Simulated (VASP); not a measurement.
# CuRh2S4 (Fd-3m) in VASP: single point with PBEsol

Aim: the single point of CuRh2S4 with PBEsol.

All numbers are computed with VASP 6.6.1; they aren't measurements. Logs are shortened: lines on timing, memory, paths and dates and some standing lists are left out, and cuts for length are marked.

## 1. The cell of the first run

It takes space group Fd-3m (No. 227, cubic). Conventional cell: a = 10.289 Å, b = 10.289 Å, c = 10.289 Å, α = 90.00°, β = 90.00°, γ = 90.00°. Around Cu (site symmetry -43m) lie 4 S at 2.31 Å. Rh (site symmetry -3m) is surrounded by 6 S at 2.53 Å. S (site symmetry 3m) is surrounded by 1 Cu at 2.31 Å and 3 Rh at 2.53 Å.

## 2. Single point, PBEsol (functional PBEsol, strained and moved within the space group)

INCAR

```
  PREC = Accurate
  ENCUT = 520
  EDIFF = 1E-6
  ISMEAR = 0
  SIGMA = 0.1
  LREAL = F
  LASPH = T
  NELM = 100
  ALGO = Normal
  ISIF = 2
  LWAVE = F
  LCHARG = T
  GGA = PS
  LELF = T
  LVHAR = T
  NBANDS = 78
```

KPOINTS

```
Automatic mesh
0
Gamma
  6 6 6
```

POSCAR

```
CuRh2S4
1.0
    0.0000000000      5.1443824000      5.1443824000
    5.1443824000      0.0000000000      5.1443824000
    5.1443824000      5.1443824000      0.0000000000
Cu Rh S
2 4 8
Direct
    0.0000000000      0.0000000000      0.0000000000
    0.2500000000      0.2500000000      0.2500000000
    0.6250000000      0.6250000000      0.6250000000
    0.1250000000      0.6250000000      0.6250000000
    0.6250000000      0.6250000000      0.1250000000
    0.6250000000      0.1250000000      0.6250000000
    0.3793664553      0.3793664553      0.3793664553
    0.3880993659      0.8706335447      0.8706335447
    0.3793664553      0.3793664553      0.8619006341
    0.8706335447      0.3880993659      0.8706335447
    0.8619006341      0.3793664553      0.3793664553
    0.8706335447      0.8706335447      0.8706335447
    0.3793664553      0.8619006341      0.3793664553
    0.8706335447      0.8706335447      0.3880993659
```

Potentials or basis: VASP PAW PBE potentials, release 64 (Cu, Rh_pv, S).

Launch:

```sh
> cat potpaw_PBE.64/Cu/POTCAR potpaw_PBE.64/Rh_pv/POTCAR potpaw_PBE.64/S/POTCAR > POTCAR
> mpirun -np 1 vasp_std > vasp.out
```

OUTCAR:

```text
PREC = Accurate
   ENCUT = 520
   EDIFF = 1E-6
   ISMEAR = 0
   LREAL = F
   LASPH = T
   NELM = 100
   ISIF = 2
   GGA = PS

 ion  position               nearest neighbor table
   1  0.000  0.000  0.000-   8 2.31  10 2.31  14 2.31  12 2.31
   2  0.250  0.250  0.250-   9 2.31  11 2.31  13 2.31   7 2.31
   3  0.625  0.625  0.625-   8 2.53   9 2.53  10 2.53  11 2.53  13 2.53  14 2.53
   4  0.125  0.625  0.625-   7 2.53  12 2.53  10 2.53   9 2.53  13 2.53  14 2.53
   5  0.625  0.625  0.125-   7 2.53  12 2.53  10 2.53  11 2.53   8 2.53  13 2.53
   6  0.625  0.125  0.625-   7 2.53  12 2.53   9 2.53  11 2.53   8 2.53  14 2.53
   7  0.379  0.379  0.379-   2 2.31   4 2.53   5 2.53   6 2.53
   8  0.388  0.871  0.871-   1 2.31   3 2.53   5 2.53   6 2.53
   9  0.379  0.379  0.862-   2 2.31   3 2.53   4 2.53   6 2.53
  10  0.871  0.388  0.871-   1 2.31   3 2.53   4 2.53   5 2.53
  11  0.862  0.379  0.379-   2 2.31   3 2.53   5 2.53   6 2.53
  12  0.871  0.871  0.871-   1 2.31   4 2.53   5 2.53   6 2.53
  13  0.379  0.862  0.379-   2 2.31   3 2.53   4 2.53   5 2.53
  14  0.871  0.871  0.388-   1 2.31   3 2.53   4 2.53   6 2.53

  LATTYP: Found a face centered cubic cell.
 ALAT       =    10.2887648000

  Lattice vectors:

 A1 = (   0.0000000000,   5.1443824000,   5.1443824000)
 A2 = (   5.1443824000,   0.0000000000,   5.1443824000)
 A3 = (   5.1443824000,   5.1443824000,   0.0000000000)

Analysis of symmetry for initial positions (statically):
=====================================================================
 Subroutine PRICEL returns:
 Original cell was already a primitive cell.

 Routine SETGRP: Setting up the symmetry group for a
 face centered cubic supercell.

 Subroutine GETGRP returns: Found 48 space group operations
 (whereof 24 operations were pure point group operations)
 out of a pool of 48 trial point group operations.

The static configuration has the point symmetry T_d .
 The point group associated with its full space group is O_h .

Analysis of symmetry for dynamics (positions and initial velocities):
=====================================================================
 Subroutine PRICEL returns:
 Original cell was already a primitive cell.

 Routine SETGRP: Setting up the symmetry group for a
 face centered cubic supercell.

 Subroutine GETGRP returns: Found 48 space group operations
 (whereof 24 operations were pure point group operations)
 out of a pool of 48 trial point group operations.

The dynamic configuration has the point symmetry T_d .
 The point group associated with its full space group is O_h .

 Subroutine INISYM returns: Found 48 space group operations
 (whereof 24 operations are pure point group operations),
 and found     1 'primitive' translations

----------------------------------------------------------------------------------------

                                     Primitive cell

  volume of cell :     272.2888

  direct lattice vectors                    reciprocal lattice vectors
     0.000000000  5.144382400  5.144382400    -0.097193397  0.097193397  0.097193397
     5.144382400  0.000000000  5.144382400     0.097193397 -0.097193397  0.097193397
     5.144382400  5.144382400  0.000000000     0.097193397  0.097193397 -0.097193397

  length of vectors
     7.275255360  7.275255360  7.275255360     0.168343901  0.168343901  0.168343901

  position of ions in fractional coordinates (direct lattice)
     0.000000000  0.000000000  0.000000000
     0.250000000  0.250000000  0.250000000
     0.625000000  0.625000000  0.625000000
     0.125000000  0.625000000  0.625000000
     0.625000000  0.625000000  0.125000000
     0.625000000  0.125000000  0.625000000
     0.379366455  0.379366455  0.379366455
     0.388099366  0.870633545  0.870633545
     0.379366455  0.379366455  0.861900634
     0.870633545  0.388099366  0.870633545
     0.861900634  0.379366455  0.379366455
     0.870633545  0.870633545  0.870633545
     0.379366455  0.861900634  0.379366455
     0.870633545  0.870633545  0.388099366

  ion indices of the primitive-cell ions
   primitive index   ion index
                 1           1
                 2           2
                 3           3
                 4           4
                 5           5
                 6           6
                 7           7
                 8           8
                 9           9
                10          10
                11          11
                12          12
                13          13
                14          14

----------------------------------------------------------------------------------------

 KPOINTS: Automatic mesh

Automatic generation of k-mesh.
 Grid dimensions read from file:
 generate k-points for:    6    6    6

 Generating k-lattice:

  Cartesian coordinates                     Fractional coordinates (reciprocal lattice)
    -0.016198899  0.016198899  0.016198899     0.166666667  0.000000000  0.000000000
     0.016198899 -0.016198899  0.016198899     0.000000000  0.166666667  0.000000000
     0.016198899  0.016198899 -0.016198899     0.000000000  0.000000000  0.166666667

  Length of vectors
     0.028057317  0.028057317  0.028057317

  Shift w.r.t. Gamma in fractional coordinates (k-lattice)
     0.000000000  0.000000000  0.000000000

 Subroutine IBZKPT returns following result:
 ===========================================

 Found     16 irreducible k-points:

 Following reciprocal coordinates:
            Coordinates               Weight
  0.000000  0.000000  0.000000      1.000000
  0.166667  0.000000  0.000000      8.000000
  0.333333  0.000000  0.000000      8.000000
  0.500000  0.000000  0.000000      4.000000
  0.166667  0.166667  0.000000      6.000000
  0.333333  0.166667  0.000000     24.000000
[... 8 lines left out ...]
 -0.333333  0.333333  0.166667     24.000000
 -0.333333  0.500000  0.166667     12.000000
   k-points           NKPTS =     16   k-points in BZ     NKDIM =     16   number of bands    NBANDS=     78
   number of dos      NEDOS =    301   number of ions     NIONS =     14
   total plane-waves  NPLWV = 157464
   dimension x,y,z NGX =    54 NGY =   54 NGZ =   54
   dimension x,y,z NGXF=   108 NGYF=  108 NGZF=  108
   ions per type =               2   4   8
   NGX,Y,Z   is equivalent  to a cutoff of  12.34, 12.34, 12.34 a.u.
   NGXF,Y,Z  is equivalent  to a cutoff of  24.68, 24.68, 24.68 a.u.
 SYSTEM =  unknown system
   PREC   = accura    normal or accurate (medium, high low for compatibility)
   ISTART =      0    job   : 0-new  1-cont  2-samecut
   ICHARG =      2    charge: 1-file 2-atom 10-const
   ISPIN  =      1    spin polarized calculation?
   LNONCOLLINEAR =      F non collinear calculations
   LSORBIT =      F    spin-orbit coupling
   LASPH  =      T    aspherical Exc in radial PAW
   ENCUT  =  520.0 eV  38.22 Ry    6.18 a.u.  13.53 13.53 13.53*2*pi/ulx,y,z
   NELM   =    100;   NELMIN=  2; NELMDL= -5     # of ELM steps
   EDIFF  = 0.1E-05   stopping-criterion for ELM
   LREAL  =      F    real-space projection
   EDIFFG = 0.1E-04   stopping-criterion for IOM
   NSW    =      0    number of steps for IOM
   IBRION =     -1    ionic relax: 0-MD 1-quasi-New 2-CG
   NFREE  =      0    steps in history (QN), initial steepest desc. (CG)
   ISIF   =      2    stress and relaxation
   ISYM   =      2    0-nonsym 1-usesym 2-fastsym
   POTIM  = 0.5000    time-step for ionic-motion
   TEBEG  =    0.0;   TEEND  =   0.0 temperature during run
   PSTRESS=    0.0 pullay stress
   NELECT =     130.0000    total number of electrons
   NUPDOWN=      -1.0000    fix difference up-down
   EMIN   =  10.00;   EMAX   =-10.00  energy-range for DOS
   EFERMI =   0.00;   METHOD = LEGACY
   ISMEAR =     0;   SIGMA  =   0.10  broadening in eV -4-tet -1-fermi 0-gaus
   EFERMI_NEDOS =   21; number of points for ismear=-14 and -15
   IALGO  =     38    algorithm
   IMIX   =      4    mixing-type and parameters
     AMIX     =   0.40;   BMIX     =  1.00
     AMIX_MAG =   1.60;   BMIX_MAG =  1.00
  volume/ion in A,a.u.               =      19.45       131.25
  Fermi-wavevector in a.u.,A,eV,Ry     =   1.279517  2.417936 22.274963  1.637164
  Thomas-Fermi vector in A             =   2.411998
   LORBIT       =      0    0 simple, 1 ext, 2 COOP (PROOUT), +10 PAW based schemes
   GGA     = PS    functional components
   LHFCALC =     F    Hartree Fock is set to
   AEXX    =    0.0000 exact exchange contribution
   IVDW    =     0    specifies the selected vdW correction
   LEPSILON=     F    determine dielectric tensor
   LRPA    =     F    only Hartree local field effects (RPA)
 non-spin polarized calculation
 Gauss-broadening in eV      SIGMA  =   0.10
  energy-cutoff  :      520.00
  volume of cell :      272.29
 maximum number of plane-waves:      7391
   NGX = 27   NGY = 27   NGZ = 27

 number of electron     130.0000002 magnetization

 Free energy of the ion-electron system (eV)
  ---------------------------------------------------
  ext. energy  EPLUGINS =         0.00000000
  ---------------------------------------------------
  free energy    TOTEN  =       -79.91961534 eV

  energy without entropy =      -79.85794874  energy(sigma->0) =      -79.88878204

 E-fermi :   4.7892     XC(G=0): -10.4721

 val. band max:        4.7765148852   @ k =   0.3333   0.1667   0.0000
 cond. band min:       4.8086310334   @ k =   0.1667   0.1667   0.0000
 fundamental gap:      0.0321161481
 Fermi energy:         4.7892393856

 k-point     1 :       0.0000    0.0000    0.0000
  band No.  band energies     occupation
      1     -41.3163      2.00000
      2     -41.3163      2.00000
      3     -41.3163      2.00000
      4     -41.3161      2.00000
      5     -41.3161      2.00000
      6     -41.3093      2.00000
[... 69 lines left out ...]
     76       8.7328      0.00000
     77       8.9454      0.00000
[... 1198 lines left out ...]
     76      10.8882      0.00000
     77      11.3209      0.00000
 [bands above 77 left out]

------------------------ aborting loop because EDIFF is reached ----------------------------------------

  FORCE on cell =-STRESS in cart. coord.  units (eV):
  Direction    XX          YY          ZZ          XY          YZ          ZX
  --------------------------------------------------------------------------------------
  -------------------------------------------------------------------------------------
  Total      -30.1569919    -30.1569919    -30.1569919      0.0000000     -0.0000000     -0.0000000
  in kB     -177.4470874   -177.4470874   -177.4470874      0.0000000     -0.0000000     -0.0000000
  external PRESSURE =    -177.4470874 kB  Pullay stress =       0.0000000 kB

 VOLUME and BASIS-vectors are now :
 -----------------------------------------------------------------------------
  energy-cutoff  :      520.00
  volume of cell :      272.29
      direct lattice vectors                 reciprocal lattice vectors
     0.000000000  5.144382400  5.144382400    -0.097193397  0.097193397  0.097193397
     5.144382400  0.000000000  5.144382400     0.097193397 -0.097193397  0.097193397
     5.144382400  5.144382400  0.000000000     0.097193397  0.097193397 -0.097193397

 POSITION                                       TOTAL-FORCE (eV/Angst)
 -----------------------------------------------------------------------------------
      0.00000      0.00000      0.00000         0.000000     -0.000000     -0.000000
      2.57219      2.57219      2.57219         0.000000     -0.000000     -0.000000
      6.43048      6.43048      6.43048         0.000000     -0.000000     -0.000000
      6.43048      3.85829      3.85829         0.000000     -0.000000     -0.000000
      3.85829      3.85829      6.43048         0.000000     -0.000000     -0.000000
      3.85829      6.43048      3.85829         0.000000     -0.000000     -0.000000
      3.90321      3.90321      3.90321         1.096486      1.096486      1.096486
      8.95774      6.47540      6.47540        -1.096486      1.096486      1.096486
      6.38555      6.38555      3.90321        -1.096486     -1.096486      1.096486
      6.47540      8.95774      6.47540         1.096486     -1.096486      1.096486
      3.90321      6.38555      6.38555         1.096486     -1.096486     -1.096486
      8.95774      8.95774      8.95774        -1.096486     -1.096486     -1.096486
      6.38555      3.90321      6.38555        -1.096486      1.096486     -1.096486
      6.47540      6.47540      8.95774         1.096486      1.096486     -1.096486
 -----------------------------------------------------------------------------------
    total drift:                               -0.000000      0.000000      0.000000

  FREE ENERGIE OF THE ION-ELECTRON SYSTEM (eV)
  ---------------------------------------------------
  free  energy   TOTEN  =       -79.9196153401 eV

  energy  without entropy=      -79.8579487391  energy(sigma->0) =      -79.88878204
```

It took 10 min on 1 thread of Intel Xeon Platinum 8488C (Sapphire Rapids), shared host; peak memory 0.55 GiB.

What came out:

| Item | Value |
| --- | --- |
| Free energy | -79.9196 eV |
| Pressure | -17.7 GPa |
| Largest force | 1.899 eV/Å |
| Band gap on the k mesh | none (metal or under the smearing width) |

Forces in eV/Å, atoms in the order of the input:
```
Cu   0.000  0.000  0.000
Cu   0.000  0.000  0.000
Rh   0.000  0.000  0.000
Rh   0.000  0.000  0.000
Rh   0.000  0.000  0.000
Rh   0.000  0.000  0.000
S    1.096  1.096  1.096
S   -1.096  1.096  1.096
S   -1.096 -1.096  1.096
S    1.096 -1.096  1.096
S    1.096 -1.096 -1.096
S   -1.096 -1.096 -1.096
S   -1.096  1.096 -1.096
S    1.096  1.096 -1.096
```

Levels at points of the mesh, in eV from the Fermi level:
```csv
k point,band 61,band 62,band 63,band 64,band 65,band 66,band 67,band 68,band 69,band 70
"(0.00, 0.00, 0.00)",-0.64,-0.64,-0.64,-0.04,-0.04,-0.04,1.92,1.92,1.92,2.04
"(0.50, 0.00, 0.00)",-0.71,-0.46,-0.46,-0.37,-0.27,-0.27,1.00,1.30,1.30,1.45
"(0.50, 0.50, 0.00)",-0.31,-0.31,-0.13,-0.13,0.09,0.09,0.64,0.64,0.68,0.68
```

Caveat: so large a pressure means that the cell lies far from this level's equilibrium, or that cutoff or potentials fall short; the potentials were made for another functional, which shifts forces and pressure; the run has no spin polarisation.
